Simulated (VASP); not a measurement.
# BaHCl (P4/nmm) in VASP: a series of runs

Runs on BaHCl. Level: r2SCAN. Tasks: single point.

Program: VASP 6.6.1. These are calculated values, not measurements. Logs are shortened: lines on timing, memory, paths and dates and some standing lists are left out, and cuts for length are marked.

**1. The cell of the first run**

Symmetry: P4/nmm, No. 129, tetragonal system. The conventional cell has a = 4.403 Å, b = 4.403 Å, c = 7.224 Å, α = 90.00°, β = 90.00°, γ = 90.00°. Ba (site symmetry 4mm) has 4 H at 2.66 Å and 5 Cl at 3.23 to 3.27 Å within 3.5 Å. Within 3.5 Å of H (site symmetry -4m2) lie 4 Ba at 2.66 Å and 4 H at 3.11 Å and 4 Cl at 3.33 Å. Within 4.2 Å of Cl (site symmetry 4mm) lie 6 Ba at 3.23 to 4.00 Å and 4 H at 3.33 Å and 4 Cl at 3.83 Å.

**2. Single point, r2SCAN**

File POSCAR:

```
BaHCl
1.0
    4.4033080200      0.0000000000      0.0000000000
    0.0000000000      4.4033080200      0.0000000000
    0.0000000000      0.0000000000      7.2238887500
Ba H Cl
2 2 2
Direct
    0.0000000000      0.5000000000      0.2074732400
    0.5000000000      0.0000000000      0.7925267600
    0.0000000000      0.0000000000      0.0000000000
    0.5000000000      0.5000000000      0.0000000000
    0.0000000000      0.5000000000      0.6543161300
    0.5000000000      0.0000000000      0.3456838700
```

File INCAR.step1:

```
  PREC = Accurate
  ENCUT = 520
  ISMEAR = -1
  SIGMA = 0.02
  LREAL = False
  LASPH = True
  NELM = 60
  NBANDS = 27
  GGA = PE
  ALGO = Normal
  EDIFF = 1E-4
  LWAVE = True
  LCHARG = False
```

File INCAR.step2:

```
  PREC = Accurate
  ENCUT = 520
  EDIFF = 1E-6
  ISMEAR = -1
  SIGMA = 0.02
  LREAL = False
  LASPH = True
  NELM = 60
  ALGO = Normal
  ISIF = 2
  LWAVE = False
  LCHARG = True
  METAGGA = R2SCAN
  LMIXTAU = True
  LELF = True
  LVHAR = True
  NBANDS = 27
  ISTART = 1
```

File KPOINTS:

```
Automatic mesh
0
Gamma
  6 6 4
```

Potentials or basis: VASP PAW PBE potentials, release 64 (Ba_sv, H, Cl).

The run is started by

```sh
$ cat potpaw_PBE.64/Ba_sv/POTCAR potpaw_PBE.64/H/POTCAR potpaw_PBE.64/Cl/POTCAR > POTCAR
$ cp INCAR.step1 INCAR
$ mpirun -np 1 vasp_std > vasp.out
$ cp INCAR.step2 INCAR
$ mpirun -np 1 vasp_std > vasp.out
```

OUTCAR:

```text
PREC = Accurate
   ENCUT = 520
   EDIFF = 1E-6
   ISMEAR = -1
   LREAL = False
   LASPH = True
   NELM = 60
   ISIF = 2
   METAGGA = R2SCAN
   ISTART = 1

 ion  position               nearest neighbor table
   1  0.000  0.500  0.207-   3 2.66   4 2.66   3 2.66   4 2.66   5 3.23   6 3.27   6 3.27   6 3.27
                             6 3.27   2 4.32   2 4.32   2 4.32   2 4.32
   2  0.500  0.000  0.793-   3 2.66   4 2.66   4 2.66   3 2.66   6 3.23   5 3.27   5 3.27   5 3.27
                             5 3.27   1 4.32   1 4.32   1 4.32   1 4.32
   3  0.000  0.000  0.000-   1 2.66   2 2.66   1 2.66   2 2.66
   4  0.500  0.500  0.000-   1 2.66   2 2.66   2 2.66   1 2.66
   5  0.000  0.500  0.654-   1 3.23   2 3.27   2 3.27   2 3.27   2 3.27
   6  0.500  0.000  0.346-   2 3.23   1 3.27   1 3.27   1 3.27   1 3.27

  LATTYP: Found a simple tetragonal cell.
 ALAT       =     4.4033080200
 C/A-ratio  =     1.6405594878

  Lattice vectors:

 A1 = (   4.4033080200,   0.0000000000,   0.0000000000)
 A2 = (   0.0000000000,   4.4033080200,   0.0000000000)
 A3 = (   0.0000000000,   0.0000000000,   7.2238887500)

Analysis of symmetry for initial positions (statically):
=====================================================================
 Subroutine PRICEL returns:
 Original cell was already a primitive cell.

 Routine SETGRP: Setting up the symmetry group for a
 simple tetragonal supercell.

 Subroutine GETGRP returns: Found 16 space group operations
 (whereof  8 operations were pure point group operations)
 out of a pool of 16 trial point group operations.

The static configuration has the point symmetry D_2d.
 The point group associated with its full space group is D_4h.

Analysis of symmetry for dynamics (positions and initial velocities):
=====================================================================
 Subroutine PRICEL returns:
 Original cell was already a primitive cell.

 Routine SETGRP: Setting up the symmetry group for a
 simple tetragonal supercell.

 Subroutine GETGRP returns: Found 16 space group operations
 (whereof  8 operations were pure point group operations)
 out of a pool of 16 trial point group operations.

The dynamic configuration has the point symmetry D_2d.
 The point group associated with its full space group is D_4h.

 Subroutine INISYM returns: Found 16 space group operations
 (whereof  8 operations are pure point group operations),
 and found     1 'primitive' translations

----------------------------------------------------------------------------------------

                                     Primitive cell

  volume of cell :     140.0649

  direct lattice vectors                    reciprocal lattice vectors
     4.403308020  0.000000000  0.000000000     0.227101987  0.000000000  0.000000000
     0.000000000  4.403308020  0.000000000     0.000000000  0.227101987  0.000000000
     0.000000000  0.000000000  7.223888750     0.000000000  0.000000000  0.138429596

  length of vectors
     4.403308020  4.403308020  7.223888750     0.227101987  0.227101987  0.138429596

  position of ions in fractional coordinates (direct lattice)
     0.000000000  0.500000000  0.207473240
     0.500000000  0.000000000  0.792526760
     0.000000000  0.000000000  0.000000000
     0.500000000  0.500000000  0.000000000
     0.000000000  0.500000000  0.654316130
     0.500000000  0.000000000  0.345683870

  ion indices of the primitive-cell ions
   primitive index   ion index
                 1           1
                 2           2
                 3           3
                 4           4
                 5           5
                 6           6

----------------------------------------------------------------------------------------

 KPOINTS: Automatic mesh

Automatic generation of k-mesh.
 Grid dimensions read from file:
 generate k-points for:    6    6    4

 Generating k-lattice:

  Cartesian coordinates                     Fractional coordinates (reciprocal lattice)
     0.037850331  0.000000000  0.000000000     0.166666667  0.000000000  0.000000000
     0.000000000  0.037850331  0.000000000     0.000000000  0.166666667  0.000000000
     0.000000000  0.000000000  0.034607399     0.000000000  0.000000000  0.250000000

  Length of vectors
     0.037850331  0.037850331  0.034607399

  Shift w.r.t. Gamma in fractional coordinates (k-lattice)
     0.000000000  0.000000000  0.000000000

 Subroutine IBZKPT returns following result:
 ===========================================

 Found     30 irreducible k-points:

 Following reciprocal coordinates:
            Coordinates               Weight
  0.000000  0.000000  0.000000      1.000000
  0.166667  0.000000  0.000000      4.000000
  0.333333  0.000000  0.000000      4.000000
  0.500000  0.000000  0.000000      2.000000
  0.166667  0.166667  0.000000      4.000000
  0.333333  0.166667  0.000000      8.000000
[... 16 lines left out ...]
  0.333333  0.000000  0.500000      4.000000
  0.500000  0.000000  0.500000      2.000000
 [... further k-points ...]
   k-points           NKPTS =     30   k-points in BZ     NKDIM =     30   number of bands    NBANDS=     27
   number of dos      NEDOS =    301   number of ions     NIONS =      6
   total plane-waves  NPLWV =  69984
   dimension x,y,z NGX =    36 NGY =   36 NGZ =   54
   dimension x,y,z NGXF=    72 NGYF=   72 NGZF=  108
   ions per type =               2   2   2
   NGX,Y,Z   is equivalent  to a cutoff of  13.59, 13.59, 12.43 a.u.
   NGXF,Y,Z  is equivalent  to a cutoff of  27.18, 27.18, 24.85 a.u.
 SYSTEM =  unknown system
   PREC   = accura    normal or accurate (medium, high low for compatibility)
   ISTART =      1    job   : 0-new  1-cont  2-samecut
   ICHARG =      0    charge: 1-file 2-atom 10-const
   ISPIN  =      1    spin polarized calculation?
   LNONCOLLINEAR =      F non collinear calculations
   LSORBIT =      F    spin-orbit coupling
   LASPH  =      T    aspherical Exc in radial PAW
   ENCUT  =  520.0 eV  38.22 Ry    6.18 a.u.   8.19  8.19 13.43*2*pi/ulx,y,z
   NELM   =     60;   NELMIN=  2; NELMDL=  0     # of ELM steps
   EDIFF  = 0.1E-05   stopping-criterion for ELM
   LREAL  =      F    real-space projection
   EDIFFG = 0.1E-04   stopping-criterion for IOM
   NSW    =      0    number of steps for IOM
   IBRION =     -1    ionic relax: 0-MD 1-quasi-New 2-CG
   NFREE  =      0    steps in history (QN), initial steepest desc. (CG)
   ISIF   =      2    stress and relaxation
   ISYM   =      2    0-nonsym 1-usesym 2-fastsym
   POTIM  = 0.5000    time-step for ionic-motion
   TEBEG  =    0.0;   TEEND  =   0.0 temperature during run
   PSTRESS=    0.0 pullay stress
   NELECT =      36.0000    total number of electrons
   NUPDOWN=      -1.0000    fix difference up-down
   EMIN   =  10.00;   EMAX   =-10.00  energy-range for DOS
   EFERMI =   0.00;   METHOD = LEGACY
   ISMEAR =    -1;   SIGMA  =   0.02  broadening in eV -4-tet -1-fermi 0-gaus
   EFERMI_NEDOS =   21; number of points for ismear=-14 and -15
   IALGO  =     38    algorithm
   IMIX   =      4    mixing-type and parameters
     AMIX     =   0.40;   BMIX     =  1.00
     AMIX_MAG =   1.60;   BMIX_MAG =  1.00
  volume/ion in A,a.u.               =      23.34       157.53
  Fermi-wavevector in a.u.,A,eV,Ry     =   1.040877  1.966972 14.740881  1.083424
  Thomas-Fermi vector in A             =   2.175472
   LORBIT       =      0    0 simple, 1 ext, 2 COOP (PROOUT), +10 PAW based schemes
   METAGGA = R2SCAN    functional components
   LHFCALC =     F    Hartree Fock is set to
   AEXX    =    0.0000 exact exchange contribution
   IVDW    =     0    specifies the selected vdW correction
   LEPSILON=     F    determine dielectric tensor
   LRPA    =     F    only Hartree local field effects (RPA)
 non-spin polarized calculation
  energy-cutoff  :      520.00
  volume of cell :      140.06
 maximum number of plane-waves:      3790
 NGX is ok and might be reduce to    36
   NGX = 17   NGY = 17   NGZ = 27

 number of electron      35.9999998 magnetization

 Free energy of the ion-electron system (eV)
  ---------------------------------------------------
  ext. energy  EPLUGINS =         0.00000000
  ---------------------------------------------------
  free energy    TOTEN  =       -82.81553438 eV

  energy without entropy =      -82.81553438  energy(sigma->0) =      -82.81553438

 E-fermi :   0.9479     XC(G=0):  -9.0569

 val. band max:        0.5406244362   @ k =   0.0000   0.0000   0.5000
 cond. band min:       4.3458677927   @ k =   0.0000   0.0000   0.5000
 fundamental gap:      3.8052433566
 Fermi energy:         0.9478645382

 k-point     1 :       0.0000    0.0000    0.0000
  band No.  band energies     occupation
      1     -25.9998      2.00000
      2     -25.9454      2.00000
      3     -14.2701      2.00000
      4     -13.9575      2.00000
      5     -10.9272      2.00000
      6     -10.7398      2.00000
[... 19 lines left out ...]
     26       7.8780      0.00000
     27       7.8814      0.00000

 k-point     2 :       0.1667    0.0000    0.0000
  band No.  band energies     occupation
      1     -25.9907      2.00000
      2     -25.9435      2.00000
      3     -14.2697      2.00000
      4     -14.0063      2.00000
      5     -11.0034      2.00000
      6     -10.7610      2.00000
[... 19 lines left out ...]
     26       7.5432      0.00000
     27       8.1562      0.00000

 k-point     3 :       0.3333    0.0000    0.0000
  band No.  band energies     occupation
      1     -25.9698      2.00000
      2     -25.9425      2.00000
      3     -14.2598      2.00000
      4     -14.1162      2.00000
      5     -11.0583      2.00000
      6     -10.8593      2.00000
[... 19 lines left out ...]
     26       8.0619      0.00000
     27       8.5253      0.00000

 k-point     4 :       0.5000    0.0000    0.0000
  band No.  band energies     occupation
      1     -25.9506      2.00000
      2     -25.9506      2.00000
      3     -14.2138      2.00000
      4     -14.2138      2.00000
      5     -10.9924      2.00000
      6     -10.9924      2.00000
[... 19 lines left out ...]
     26       8.4576      0.00000
     27       8.8303      0.00000

 k-point     5 :       0.1667    0.1667    0.0000
  band No.  band energies     occupation
      1     -25.9823      2.00000
      2     -25.9413      2.00000
      3     -14.2593      2.00000
      4     -14.0325      2.00000
      5     -11.0148      2.00000
      6     -10.8469      2.00000
[... 19 lines left out ...]
     26       8.2189      0.00000
     27       8.2194      0.00000

 k-point     6 :       0.3333    0.1667    0.0000
  band No.  band energies     occupation
      1     -25.9630      2.00000
      2     -25.9393      2.00000
      3     -14.2290      2.00000
      4     -14.1001      2.00000
      5     -11.0347      2.00000
      6     -10.9209      2.00000
[... 444 lines left out ...]
      1     -25.9925      2.00000
      2     -25.9527      2.00000
      3     -14.2977      2.00000
      4     -13.9528      2.00000
      5     -10.9870      2.00000
      6     -10.7151      2.00000
[... 19 lines left out ...]
     26       7.5318      0.00000
     27       8.0424      0.00000

 k-point    22 :       0.1667    0.0000    0.5000
  band No.  band energies     occupation
      1     -25.9844      2.00000
      2     -25.9498      2.00000
      3     -14.2992      2.00000
      4     -14.0045      2.00000
      5     -10.9776      2.00000
      6     -10.7389      2.00000
[... 19 lines left out ...]
     26       8.1675      0.00000
     27       8.2768      0.00000

 k-point    23 :       0.3333    0.0000    0.5000
  band No.  band energies     occupation
      1     -25.9661      2.00000
      2     -25.9460      2.00000
      3     -14.2895      2.00000
      4     -14.1243      2.00000
      5     -10.9072      2.00000
      6     -10.7490      2.00000
[... 19 lines left out ...]
     26       8.3565      0.00000
     27       8.3656      0.00000

 k-point    24 :       0.5000    0.0000    0.5000
  band No.  band energies     occupation
      1     -25.9505      2.00000
      2     -25.9505      2.00000
      3     -14.2352      2.00000
      4     -14.2352      2.00000
      5     -10.7644      2.00000
      6     -10.7644      2.00000
[... 19 lines left out ...]
     26       7.9541      0.00000
     27       8.5433      0.00000

 [... further k-points ...]

------------------------ aborting loop because EDIFF is reached ----------------------------------------

  FORCE on cell =-STRESS in cart. coord.  units (eV):
  Direction    XX          YY          ZZ          XY          YZ          ZX
  --------------------------------------------------------------------------------------
  -------------------------------------------------------------------------------------
  Total        0.3751251      0.3751251      0.4036609      0.0000000      0.0000000      0.0000000
  in kB        4.2909906      4.2909906      4.6174067      0.0000000      0.0000000      0.0000000
  external PRESSURE =       4.3997959 kB  Pullay stress =       0.0000000 kB

 VOLUME and BASIS-vectors are now :
 -----------------------------------------------------------------------------
  energy-cutoff  :      520.00
  volume of cell :      140.06
      direct lattice vectors                 reciprocal lattice vectors
     4.403308020  0.000000000  0.000000000     0.227101987  0.000000000  0.000000000
     0.000000000  4.403308020  0.000000000     0.000000000  0.227101987  0.000000000
     0.000000000  0.000000000  7.223888750     0.000000000  0.000000000  0.138429596

 POSITION                                       TOTAL-FORCE (eV/Angst)
 -----------------------------------------------------------------------------------
      0.00000      2.20165      1.49876         0.000000     -0.000000      0.014977
      2.20165      0.00000      5.72513         0.000000      0.000000     -0.014977
      0.00000      0.00000      0.00000         0.000000     -0.000000     -0.000000
      2.20165      2.20165      0.00000         0.000000     -0.000000     -0.000000
      0.00000      2.20165      4.72671         0.000000     -0.000000     -0.014159
      2.20165      0.00000      2.49718        -0.000000     -0.000000      0.014159
 -----------------------------------------------------------------------------------
    total drift:                                0.000000      0.000000     -0.000000

  FREE ENERGIE OF THE ION-ELECTRON SYSTEM (eV)
  ---------------------------------------------------
  free  energy   TOTEN  =       -82.8155343757 eV

  energy  without entropy=      -82.8155343757  energy(sigma->0) =      -82.81553438
```

It took 8.5 min on 1 thread of Oxide Virtual Turin-like, shared host; peak memory 0.31 GiB.

Results:

| Property | Result |
| --- | --- |
| Free energy | -82.8155 eV |
| Pressure | 0.4 GPa |
| Largest force | 0.015 eV/Å |
| Band gap on the k mesh | 3.81 eV |

Forces in eV/Å, atoms in the order of the input:
```
Ba   0.000  0.000  0.015
Ba   0.000  0.000 -0.015
H    0.000  0.000  0.000
H    0.000  0.000  0.000
Cl   0.000  0.000 -0.014
Cl   0.000  0.000  0.014
```

Caveat: the PAW data sets were made with another functional, which shifts forces and pressure a little; spin-orbit coupling is left out, which moves the levels of the heavy elements. A k mesh can miss the band edges.

**3. Single point, r2SCAN**

This run uses another cell than the first one, of 23.81 Å³/atom.

POSCAR: that of step 2 with these lines changed.

```diff
@@ -2,5 +2,5 @@
 1.0
-    4.4033080200      0.0000000000      0.0000000000
-    0.0000000000      4.4033080200      0.0000000000
-    0.0000000000      0.0000000000      7.2238887500
+    4.4324698500      0.0000000000      0.0000000000
+    0.0000000000      4.4324698500      0.0000000000
+    0.0000000000      0.0000000000      7.2717304700
 Ba H Cl
```

File INCAR.step1:

```
PREC = Accurate
ENCUT = 520
ISMEAR = -1
SIGMA = 0.02
LREAL = False
LASPH = True
NELM = 100
NBANDS = 27
GGA = PE
ALGO = Normal
EDIFF = 1E-4
LWAVE = True
LCHARG = False
```

File INCAR.step2:

```
PREC = Accurate
ENCUT = 520
EDIFF = 1E-7
ISMEAR = -1
SIGMA = 0.02
LREAL = False
LASPH = True
NELM = 100
ALGO = Normal
ISIF = 2
LWAVE = False
LCHARG = False
METAGGA = R2SCAN
LMIXTAU = True
NBANDS = 27
ISTART = 1
```

KPOINTS is that of step 2.

Potentials or basis: VASP PAW PBE potentials, release 64 (Ba_sv, H, Cl).

The run is started by

```sh
$ cat potpaw_PBE.64/Ba_sv/POTCAR potpaw_PBE.64/H/POTCAR potpaw_PBE.64/Cl/POTCAR > POTCAR
$ cp INCAR.step1 INCAR
$ mpirun -np 1 vasp_std > vasp.out
$ cp INCAR.step2 INCAR
$ mpirun -np 1 vasp_std > vasp.out
```

Wall time 8.7 min (1 thread of Oxide Virtual Turin-like, shared host); peak memory 0.3 GiB.

Results (log left out):

- Free energy: -82.8180 eV
- Pressure: -0.3 GPa
- Largest force: 0.018 eV/Å
- Band gap on the k mesh: 3.86 eV

Forces in eV/Å, atoms in the order of the input:
```
Ba   0.000  0.000  0.009
Ba   0.000  0.000 -0.009
H    0.000  0.000  0.000
H    0.000  0.000  0.000
Cl   0.000  0.000 -0.018
Cl   0.000  0.000  0.018
```

Stress tensor (GPa, compression positive):
```
-0.32  0.00  0.00
 0.00 -0.32  0.00
 0.00  0.00 -0.21
```

Levels at points of the mesh, in eV from the valence-band top:
```
           k point  band 16  band 17  band 18  band 19  band 20  band 21
(0.00, 0.00, 0.00)    -1.82    -0.75    -0.34     4.38     4.96     5.50
(0.50, 0.00, 0.00)    -2.10    -0.25    -0.25     5.33     5.33     5.70
(0.50, 0.50, 0.00)    -1.93    -0.30    -0.30     4.87     4.87     7.67
(0.00, 0.00, 0.50)    -1.80    -0.32     0.00     3.86     4.90     5.73
(0.50, 0.00, 0.50)    -2.14    -0.11    -0.11     5.50     5.50     6.25
(0.50, 0.50, 0.50)    -1.91    -0.29    -0.29     5.80     5.80     6.84
```

Caveat: the PAW data sets were made with another functional, which shifts forces and pressure a little; spin-orbit coupling is left out, which moves the levels of the heavy elements. r2SCAN opens gaps a little over a GGA but as a rule still falls short of measured ones.
